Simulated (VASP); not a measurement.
# LiPb (P4/mmm) in VASP: further runs

Runs on LiPb. Level: r2SCAN. Tasks: single point.

Program: VASP 6.6.1. These are calculated values, not measurements. Logs are shortened: lines on timing, memory, paths and dates and some standing lists are left out, and cuts for length are marked.

## Step 1: The cell of the first run

The structure is tetragonal, space group P4/mmm (No. 123). The conventional cell has a = 3.698 Å, b = 3.698 Å, c = 3.434 Å, α = 90.00°, β = 90.00°, γ = 90.00°. Li (site symmetry 4/mmm) has 8 Pb at 3.13 Å and 6 Li at 3.43 to 3.70 Å within 4.1 Å. Within 4.1 Å of Pb (site symmetry 4/mmm) lie 8 Li at 3.13 Å and 6 Pb at 3.43 to 3.70 Å.

## Step 2: Single point, r2SCAN (strain +0.050 along x and y, -0.025 along z)

POSCAR

```
LiPb
1.0
    3.6981000000      0.0000000000      0.0000000000
    0.0000000000      3.6981000000      0.0000000000
    0.0000000000      0.0000000000      3.4339500000
Li Pb
1 1
Direct
    0.5000000000      0.5000000000      0.5000000000
    0.0000000000      0.0000000000      0.0000000000
```

INCAR.step1

```
PREC = Accurate
ENCUT = 520
ISMEAR = 0
SIGMA = 0.15
LREAL = False
LASPH = True
NELM = 100
NBANDS = 16
GGA = PE
ALGO = Normal
EDIFF = 1E-4
LWAVE = True
LCHARG = False
```

INCAR.step2

```
PREC = Accurate
ENCUT = 520
EDIFF = 1E-7
ISMEAR = 0
SIGMA = 0.15
LREAL = False
LASPH = True
NELM = 100
ALGO = Normal
ISIF = 2
LWAVE = False
LCHARG = False
METAGGA = R2SCAN
LMIXTAU = True
NBANDS = 16
ISTART = 1
```

KPOINTS

```
Automatic mesh
0
Gamma
  14 14 14
```

Potentials or basis: VASP PAW PBE potentials, release 64 (Li_sv, Pb_d).

Command:

```bash
$ cat potpaw_PBE.64/Li_sv/POTCAR potpaw_PBE.64/Pb_d/POTCAR > POTCAR
$ cp INCAR.step1 INCAR
$ mpirun -np 1 vasp_std > vasp.out
$ cp INCAR.step2 INCAR
$ mpirun -np 1 vasp_std > vasp.out
```

OUTCAR:

```text
PREC = Accurate
   ENCUT = 520
   EDIFF = 1E-7
   ISMEAR = 0
   LREAL = False
   LASPH = True
   NELM = 100
   ISIF = 2
   METAGGA = R2SCAN
   ISTART = 1

 ion  position               nearest neighbor table
   1  0.500  0.500  0.500-   2 3.13   2 3.13   2 3.13   2 3.13   2 3.13   2 3.13   2 3.13   2 3.13

   2  0.000  0.000  0.000-   1 3.13   1 3.13   1 3.13   1 3.13   1 3.13   1 3.13   1 3.13   1 3.13

  LATTYP: Found a simple tetragonal cell.
 ALAT       =     3.6981000000
 C/A-ratio  =     0.9285714286

  Lattice vectors:

 A1 = (   3.6981000000,   0.0000000000,   0.0000000000)
 A2 = (   0.0000000000,   3.6981000000,   0.0000000000)
 A3 = (   0.0000000000,   0.0000000000,   3.4339500000)

Analysis of symmetry for initial positions (statically):
=====================================================================
 Subroutine PRICEL returns:
 Original cell was already a primitive cell.

 Routine SETGRP: Setting up the symmetry group for a
 simple tetragonal supercell.

 Subroutine GETGRP returns: Found 16 space group operations
 (whereof 16 operations were pure point group operations)
 out of a pool of 16 trial point group operations.

The static configuration has the point symmetry D_4h.

Analysis of symmetry for dynamics (positions and initial velocities):
=====================================================================
 Subroutine PRICEL returns:
 Original cell was already a primitive cell.

 Routine SETGRP: Setting up the symmetry group for a
 simple tetragonal supercell.

 Subroutine GETGRP returns: Found 16 space group operations
 (whereof 16 operations were pure point group operations)
 out of a pool of 16 trial point group operations.

The dynamic configuration has the point symmetry D_4h.

 Subroutine INISYM returns: Found 16 space group operations
 (whereof 16 operations are pure point group operations),
 and found     1 'primitive' translations

----------------------------------------------------------------------------------------

                                     Primitive cell

  volume of cell :      46.9625

  direct lattice vectors                    reciprocal lattice vectors
     3.698100000  0.000000000  0.000000000     0.270409129  0.000000000  0.000000000
     0.000000000  3.698100000  0.000000000     0.000000000  0.270409129  0.000000000
     0.000000000  0.000000000  3.433950000     0.000000000  0.000000000  0.291209831

  length of vectors
     3.698100000  3.698100000  3.433950000     0.270409129  0.270409129  0.291209831

  position of ions in fractional coordinates (direct lattice)
     0.500000000  0.500000000  0.500000000
     0.000000000  0.000000000  0.000000000

  ion indices of the primitive-cell ions
   primitive index   ion index
                 1           1
                 2           2

----------------------------------------------------------------------------------------

 KPOINTS: Automatic mesh

Automatic generation of k-mesh.
 Grid dimensions read from file:
 generate k-points for:   14   14   14

 Generating k-lattice:

  Cartesian coordinates                     Fractional coordinates (reciprocal lattice)
     0.019314938  0.000000000  0.000000000     0.071428571  0.000000000  0.000000000
     0.000000000  0.019314938  0.000000000     0.000000000  0.071428571  0.000000000
     0.000000000  0.000000000  0.020800702     0.000000000  0.000000000  0.071428571

  Length of vectors
     0.019314938  0.019314938  0.020800702

  Shift w.r.t. Gamma in fractional coordinates (k-lattice)
     0.000000000  0.000000000  0.000000000

 Subroutine IBZKPT returns following result:
 ===========================================

 Found    288 irreducible k-points:

 Following reciprocal coordinates:
            Coordinates               Weight
  0.000000  0.000000  0.000000      1.000000
  0.071429  0.000000  0.000000      4.000000
  0.142857  0.000000  0.000000      4.000000
  0.214286  0.000000  0.000000      4.000000
  0.285714  0.000000  0.000000      4.000000
  0.357143  0.000000  0.000000      4.000000
[... 16 lines left out ...]
  0.285714  0.214286  0.000000      8.000000
  0.357143  0.214286  0.000000      8.000000
 [... further k-points ...]
   k-points           NKPTS =    288   k-points in BZ     NKDIM =    288   number of bands    NBANDS=     16
   number of dos      NEDOS =    301   number of ions     NIONS =      2
   total plane-waves  NPLWV =  21952
   dimension x,y,z NGX =    28 NGY =   28 NGZ =   28
   dimension x,y,z NGXF=    56 NGYF=   56 NGZF=   56
   ions per type =               1   1
   NGX,Y,Z   is equivalent  to a cutoff of  12.59, 12.59, 13.56 a.u.
   NGXF,Y,Z  is equivalent  to a cutoff of  25.17, 25.17, 27.11 a.u.
 SYSTEM =  unknown system
   PREC   = accura    normal or accurate (medium, high low for compatibility)
   ISTART =      1    job   : 0-new  1-cont  2-samecut
   ICHARG =      0    charge: 1-file 2-atom 10-const
   ISPIN  =      1    spin polarized calculation?
   LNONCOLLINEAR =      F non collinear calculations
   LSORBIT =      F    spin-orbit coupling
   LASPH  =      T    aspherical Exc in radial PAW
   ENCUT  =  520.0 eV  38.22 Ry    6.18 a.u.   6.88  6.88  6.38*2*pi/ulx,y,z
   NELM   =    100;   NELMIN=  2; NELMDL=  0     # of ELM steps
   EDIFF  = 0.1E-06   stopping-criterion for ELM
   LREAL  =      F    real-space projection
   EDIFFG = 0.1E-05   stopping-criterion for IOM
   NSW    =      0    number of steps for IOM
   IBRION =     -1    ionic relax: 0-MD 1-quasi-New 2-CG
   NFREE  =      0    steps in history (QN), initial steepest desc. (CG)
   ISIF   =      2    stress and relaxation
   ISYM   =      2    0-nonsym 1-usesym 2-fastsym
   POTIM  = 0.5000    time-step for ionic-motion
   TEBEG  =    0.0;   TEEND  =   0.0 temperature during run
   PSTRESS=    0.0 pullay stress
   NELECT =      17.0000    total number of electrons
   NUPDOWN=      -1.0000    fix difference up-down
   EMIN   =  10.00;   EMAX   =-10.00  energy-range for DOS
   EFERMI =   0.00;   METHOD = LEGACY
   ISMEAR =     0;   SIGMA  =   0.15  broadening in eV -4-tet -1-fermi 0-gaus
   EFERMI_NEDOS =   21; number of points for ismear=-14 and -15
   IALGO  =     38    algorithm
   IMIX   =      4    mixing-type and parameters
     AMIX     =   0.40;   BMIX     =  1.00
     AMIX_MAG =   1.60;   BMIX_MAG =  1.00
  volume/ion in A,a.u.               =      23.48       158.46
  Fermi-wavevector in a.u.,A,eV,Ry     =   1.166740  2.204819 18.521366  1.361282
  Thomas-Fermi vector in A             =   2.303249
   LORBIT       =      0    0 simple, 1 ext, 2 COOP (PROOUT), +10 PAW based schemes
   METAGGA = R2SCAN    functional components
   LHFCALC =     F    Hartree Fock is set to
   AEXX    =    0.0000 exact exchange contribution
   IVDW    =     0    specifies the selected vdW correction
   LEPSILON=     F    determine dielectric tensor
   LRPA    =     F    only Hartree local field effects (RPA)
 non-spin polarized calculation
 Gauss-broadening in eV      SIGMA  =   0.15
  energy-cutoff  :      520.00
  volume of cell :       46.96
 maximum number of plane-waves:      1283
 NGX is ok and might be reduce to    28
   NGX = 13   NGY = 13   NGZ = 13

 number of electron      16.9999985 magnetization

 Free energy of the ion-electron system (eV)
  ---------------------------------------------------
  ext. energy  EPLUGINS =         0.00000000
  ---------------------------------------------------
  free energy    TOTEN  =       -59.30328931 eV

  energy without entropy =      -59.29549787  energy(sigma->0) =      -59.29939359

 E-fermi :   4.9924     XC(G=0):  -9.9178

 val. band max:        4.9701179258   @ k =   0.2857   0.2857   0.4286
 cond. band min:       5.0067645474   @ k =   0.1429   0.0000   0.2143
 fundamental gap:      0.0366466216
 Fermi energy:         4.9923927256

 k-point     1 :       0.0000    0.0000    0.0000
  band No.  band energies     occupation
      1     -43.5431      2.00000
      2     -12.4839      2.00000
      3     -12.3984      2.00000
      4     -12.2269      2.00000
      5     -12.1961      2.00000
      6     -12.1961      2.00000
[... 8 lines left out ...]
     15      17.9059      0.00000
     16      18.8530      0.00000

 k-point     2 :       0.0714    0.0000    0.0000
  band No.  band energies     occupation
      1     -43.5431      2.00000
      2     -12.4818      2.00000
      3     -12.3920      2.00000
      4     -12.2298      2.00000
      5     -12.1987      2.00000
      6     -12.1959      2.00000
[... 8 lines left out ...]
     15      17.6985      0.00000
     16      18.5686      0.00000

 k-point     3 :       0.1429    0.0000    0.0000
  band No.  band energies     occupation
      1     -43.5430      2.00000
      2     -12.4768      2.00000
      3     -12.3730      2.00000
      4     -12.2380      2.00000
      5     -12.2060      2.00000
      6     -12.1952      2.00000
[... 8 lines left out ...]
     15      17.1938      0.00000
     16      17.7942      0.00000

 k-point     4 :       0.2143    0.0000    0.0000
  band No.  band energies     occupation
      1     -43.5429      2.00000
      2     -12.4714      2.00000
      3     -12.3440      2.00000
      4     -12.2498      2.00000
      5     -12.2165      2.00000
      6     -12.1943      2.00000
[... 8 lines left out ...]
     15      16.6145      0.00000
     16      16.7836      0.00000

 k-point     5 :       0.2857    0.0000    0.0000
  band No.  band energies     occupation
      1     -43.5427      2.00000
      2     -12.4667      2.00000
      3     -12.3107      2.00000
      4     -12.2628      2.00000
      5     -12.2281      2.00000
      6     -12.1933      2.00000
[... 8 lines left out ...]
     15      15.7489      0.00000
     16      16.6936      0.00000

 k-point     6 :       0.3571    0.0000    0.0000
  band No.  band energies     occupation
      1     -43.5426      2.00000
      2     -12.4632      2.00000
      3     -12.2802      2.00000
      4     -12.2745      2.00000
      5     -12.2385      2.00000
      6     -12.1924      2.00000
[... 8 lines left out ...]
     15      15.3549      0.00000
     16      16.4465      0.00000

 k-point     7 :       0.4286    0.0000    0.0000
  band No.  band energies     occupation
      1     -43.5425      2.00000
      2     -12.4610      2.00000
      3     -12.2827      2.00000
      4     -12.2590      2.00000
      5     -12.2457      2.00000
      6     -12.1917      2.00000
[... 8 lines left out ...]
     15      15.0397      0.00000
     16      15.9456      0.00000

 k-point     8 :       0.5000    0.0000    0.0000
  band No.  band energies     occupation
      1     -43.5425      2.00000
      2     -12.4602      2.00000
      3     -12.2855      2.00000
      4     -12.2514      2.00000
      5     -12.2483      2.00000
      6     -12.1915      2.00000
[... 8 lines left out ...]
     15      14.9240      0.00000
     16      15.7469      0.00000

 k-point     9 :       0.0714    0.0714    0.0000
  band No.  band energies     occupation
      1     -43.5431      2.00000
      2     -12.4795      2.00000
      3     -12.3857      2.00000
      4     -12.2328      2.00000
      5     -12.1986      2.00000
      6     -12.1984      2.00000
[... 8 lines left out ...]
     15      17.8869      0.00000
     16      18.3552      0.00000
[... 172 lines left out ...]
 k-point    19 :       0.3571    0.1429    0.0000
  band No.  band energies     occupation
      1     -43.5425      2.00000
      2     -12.4490      2.00000
      3     -12.2881      2.00000
      4     -12.2597      2.00000
      5     -12.2374      2.00000
      6     -12.2019      2.00000
[... 8 lines left out ...]
     15      16.2977      0.00000
     16      17.2269      0.00000

 k-point    20 :       0.4286    0.1429    0.0000
  band No.  band energies     occupation
      1     -43.5424      2.00000
      2     -12.4463      2.00000
      3     -12.2965      2.00000
      4     -12.2445      2.00000
      5     -12.2386      2.00000
      6     -12.2013      2.00000
[... 8 lines left out ...]
     15      15.9903      0.00000
     16      16.4188      0.00000

 k-point    21 :       0.5000    0.1429    0.0000
  band No.  band energies     occupation
      1     -43.5423      2.00000
      2     -12.4453      2.00000
      3     -12.2995      2.00000
      4     -12.2470      2.00000
      5     -12.2311      2.00000
      6     -12.2010      2.00000
[... 8 lines left out ...]
     15      15.7100      0.00000
     16      16.0108      0.00000

 k-point    22 :       0.2143    0.2143    0.0000
  band No.  band energies     occupation
      1     -43.5427      2.00000
      2     -12.4505      2.00000
      3     -12.2960      2.00000
      4     -12.2751      2.00000
      5     -12.2150      2.00000
      6     -12.2138      2.00000
[... 8 lines left out ...]
     15      16.3184      0.00000
     16      17.1013      0.00000

 k-point    23 :       0.2857    0.2143    0.0000
  band No.  band energies     occupation
      1     -43.5425      2.00000
      2     -12.4424      2.00000
      3     -12.2895      2.00000
      4     -12.2648      2.00000
      5     -12.2259      2.00000
      6     -12.2132      2.00000
[... 8 lines left out ...]
     15      16.6657      0.00000
     16      17.2051      0.00000

 k-point    24 :       0.3571    0.2143    0.0000
  band No.  band energies     occupation
      1     -43.5423      2.00000
      2     -12.4366      2.00000
      3     -12.3023      2.00000
      4     -12.2361      2.00000
      5     -12.2353      2.00000
      6     -12.2121      2.00000
[... 8 lines left out ...]
     15      16.4009      0.00000
     16      18.5307      0.00000

 [... further k-points ...]

------------------------ aborting loop because EDIFF is reached ----------------------------------------

  FORCE on cell =-STRESS in cart. coord.  units (eV):
  Direction    XX          YY          ZZ          XY          YZ          ZX
  --------------------------------------------------------------------------------------
  -------------------------------------------------------------------------------------
  Total       -0.7217736     -0.7217736     -0.0535831      0.0000000      0.0000000     -0.0000000
  in kB      -24.6240976    -24.6240976     -1.8280462      0.0000000      0.0000000     -0.0000000
  external PRESSURE =     -17.0254138 kB  Pullay stress =       0.0000000 kB

 VOLUME and BASIS-vectors are now :
 -----------------------------------------------------------------------------
  energy-cutoff  :      520.00
  volume of cell :       46.96
      direct lattice vectors                 reciprocal lattice vectors
     3.698100000  0.000000000  0.000000000     0.270409129  0.000000000  0.000000000
     0.000000000  3.698100000  0.000000000     0.000000000  0.270409129  0.000000000
     0.000000000  0.000000000  3.433950000     0.000000000  0.000000000  0.291209831

 POSITION                                       TOTAL-FORCE (eV/Angst)
 -----------------------------------------------------------------------------------
      1.84905      1.84905      1.71697         0.000000      0.000000      0.000000
      0.00000      0.00000      0.00000         0.000000      0.000000      0.000000
 -----------------------------------------------------------------------------------
    total drift:                               -0.000000      0.000000      0.000000

  FREE ENERGIE OF THE ION-ELECTRON SYSTEM (eV)
  ---------------------------------------------------
  free  energy   TOTEN  =       -59.3032893132 eV

  energy  without entropy=      -59.2954978716  energy(sigma->0) =      -59.29939359
```

It took 9.6 min on 1 thread of Intel Xeon Platinum 8559C (Emerald Rapids), shared host; peak memory 0.32 GiB.

Results:

| Property | Result |
| --- | --- |
| Free energy | -59.3033 eV |
| Band gap on the k mesh | zero (an odd number of electrons rules out a gap without spin polarisation) |

Caveat: the cell differs from its parent crystal (strain +0.050 along x and y, -0.025 along z); the cutoff is under 1.25 times the usual one of these potentials, so pressure, stress and relaxed cells hold a basis-set (Pulay) error; the PAW data sets were made with another functional, which shifts forces and pressure a little; spin-orbit coupling is left out, which moves the levels of the heavy elements.

## Step 3: Single point, r2SCAN (strain -0.025 along x and y, +0.050 along z)

POSCAR

```
LiPb
1.0
    3.4339500000      0.0000000000      0.0000000000
    0.0000000000      3.4339500000      0.0000000000
    0.0000000000      0.0000000000      3.6981000000
Li Pb
1 1
Direct
    0.5000000000      0.5000000000      0.5000000000
    0.0000000000      0.0000000000      0.0000000000
```

INCAR.step1

```
  PREC = Accurate
  ENCUT = 520
  ISMEAR = 0
  SIGMA = 0.15
  LREAL = False
  LASPH = True
  NELM = 100
  NBANDS = 16
  GGA = PE
  ALGO = Normal
  EDIFF = 1E-4
  LWAVE = True
  LCHARG = False
```

INCAR.step2

```
  PREC = Accurate
  ENCUT = 520
  EDIFF = 1E-6
  ISMEAR = 0
  SIGMA = 0.15
  LREAL = False
  LASPH = True
  NELM = 100
  ALGO = Normal
  ISIF = 2
  LWAVE = False
  LCHARG = False
  METAGGA = R2SCAN
  LMIXTAU = True
  NBANDS = 16
  ISTART = 1
```

KPOINTS is that of step 2.

Potentials or basis: VASP PAW PBE potentials, release 64 (Li_sv, Pb_d).

Command:

```bash
$ cat potpaw_PBE.64/Li_sv/POTCAR potpaw_PBE.64/Pb_d/POTCAR > POTCAR
$ cp INCAR.step1 INCAR
$ mpirun -np 1 vasp_std > vasp.out
$ cp INCAR.step2 INCAR
$ mpirun -np 1 vasp_std > vasp.out
```

It took 4.2 min on 1 thread of Intel Xeon 6975P-C (Granite Rapids), shared host; peak memory 0.31 GiB.

The run converged. Its results:

```yaml
Free_energy: -59.3184 eV
Band_gap_on_the_k_mesh: zero (an odd number of electrons rules out a gap without spin polarisation)
```

Levels at points of the mesh, in eV from the Fermi level:
```csv
k point,band 4,band 5,band 6,band 7,band 8,band 9,band 10,band 11,band 12,band 13
"(0.00, 0.00, 0.00)",-17.23,-17.23,-17.20,-11.17,1.34,3.08,3.08,5.50,7.37,7.41
"(0.50, 0.00, 0.00)",-17.31,-17.22,-17.22,-9.26,-4.25,3.93,5.71,6.27,7.21,8.50
"(0.50, 0.50, 0.00)",-17.33,-17.30,-17.04,-7.13,-2.84,-2.84,2.99,6.18,8.69,8.91
"(0.00, 0.00, 0.50)",-17.28,-17.28,-17.20,-9.88,-4.31,5.14,5.14,7.32,8.44,8.44
"(0.50, 0.00, 0.50)",-17.30,-17.27,-17.09,-7.78,-3.28,-2.90,2.60,7.38,9.88,10.17
"(0.50, 0.50, 0.50)",-17.41,-17.10,-17.04,-5.77,-0.95,-0.95,-0.32,2.81,2.81,3.00
```

Caveat: the cell differs from its parent crystal (strain -0.025 along x and y, +0.050 along z); the cutoff is under 1.25 times the usual one of these potentials, so pressure, stress and relaxed cells hold a basis-set (Pulay) error; the PAW data sets were made with another functional, which shifts forces and pressure a little; spin-orbit coupling is left out, which moves the levels of the heavy elements.

The gap in the log of VASP goes by the Fermi energy; the results here count the filled bands.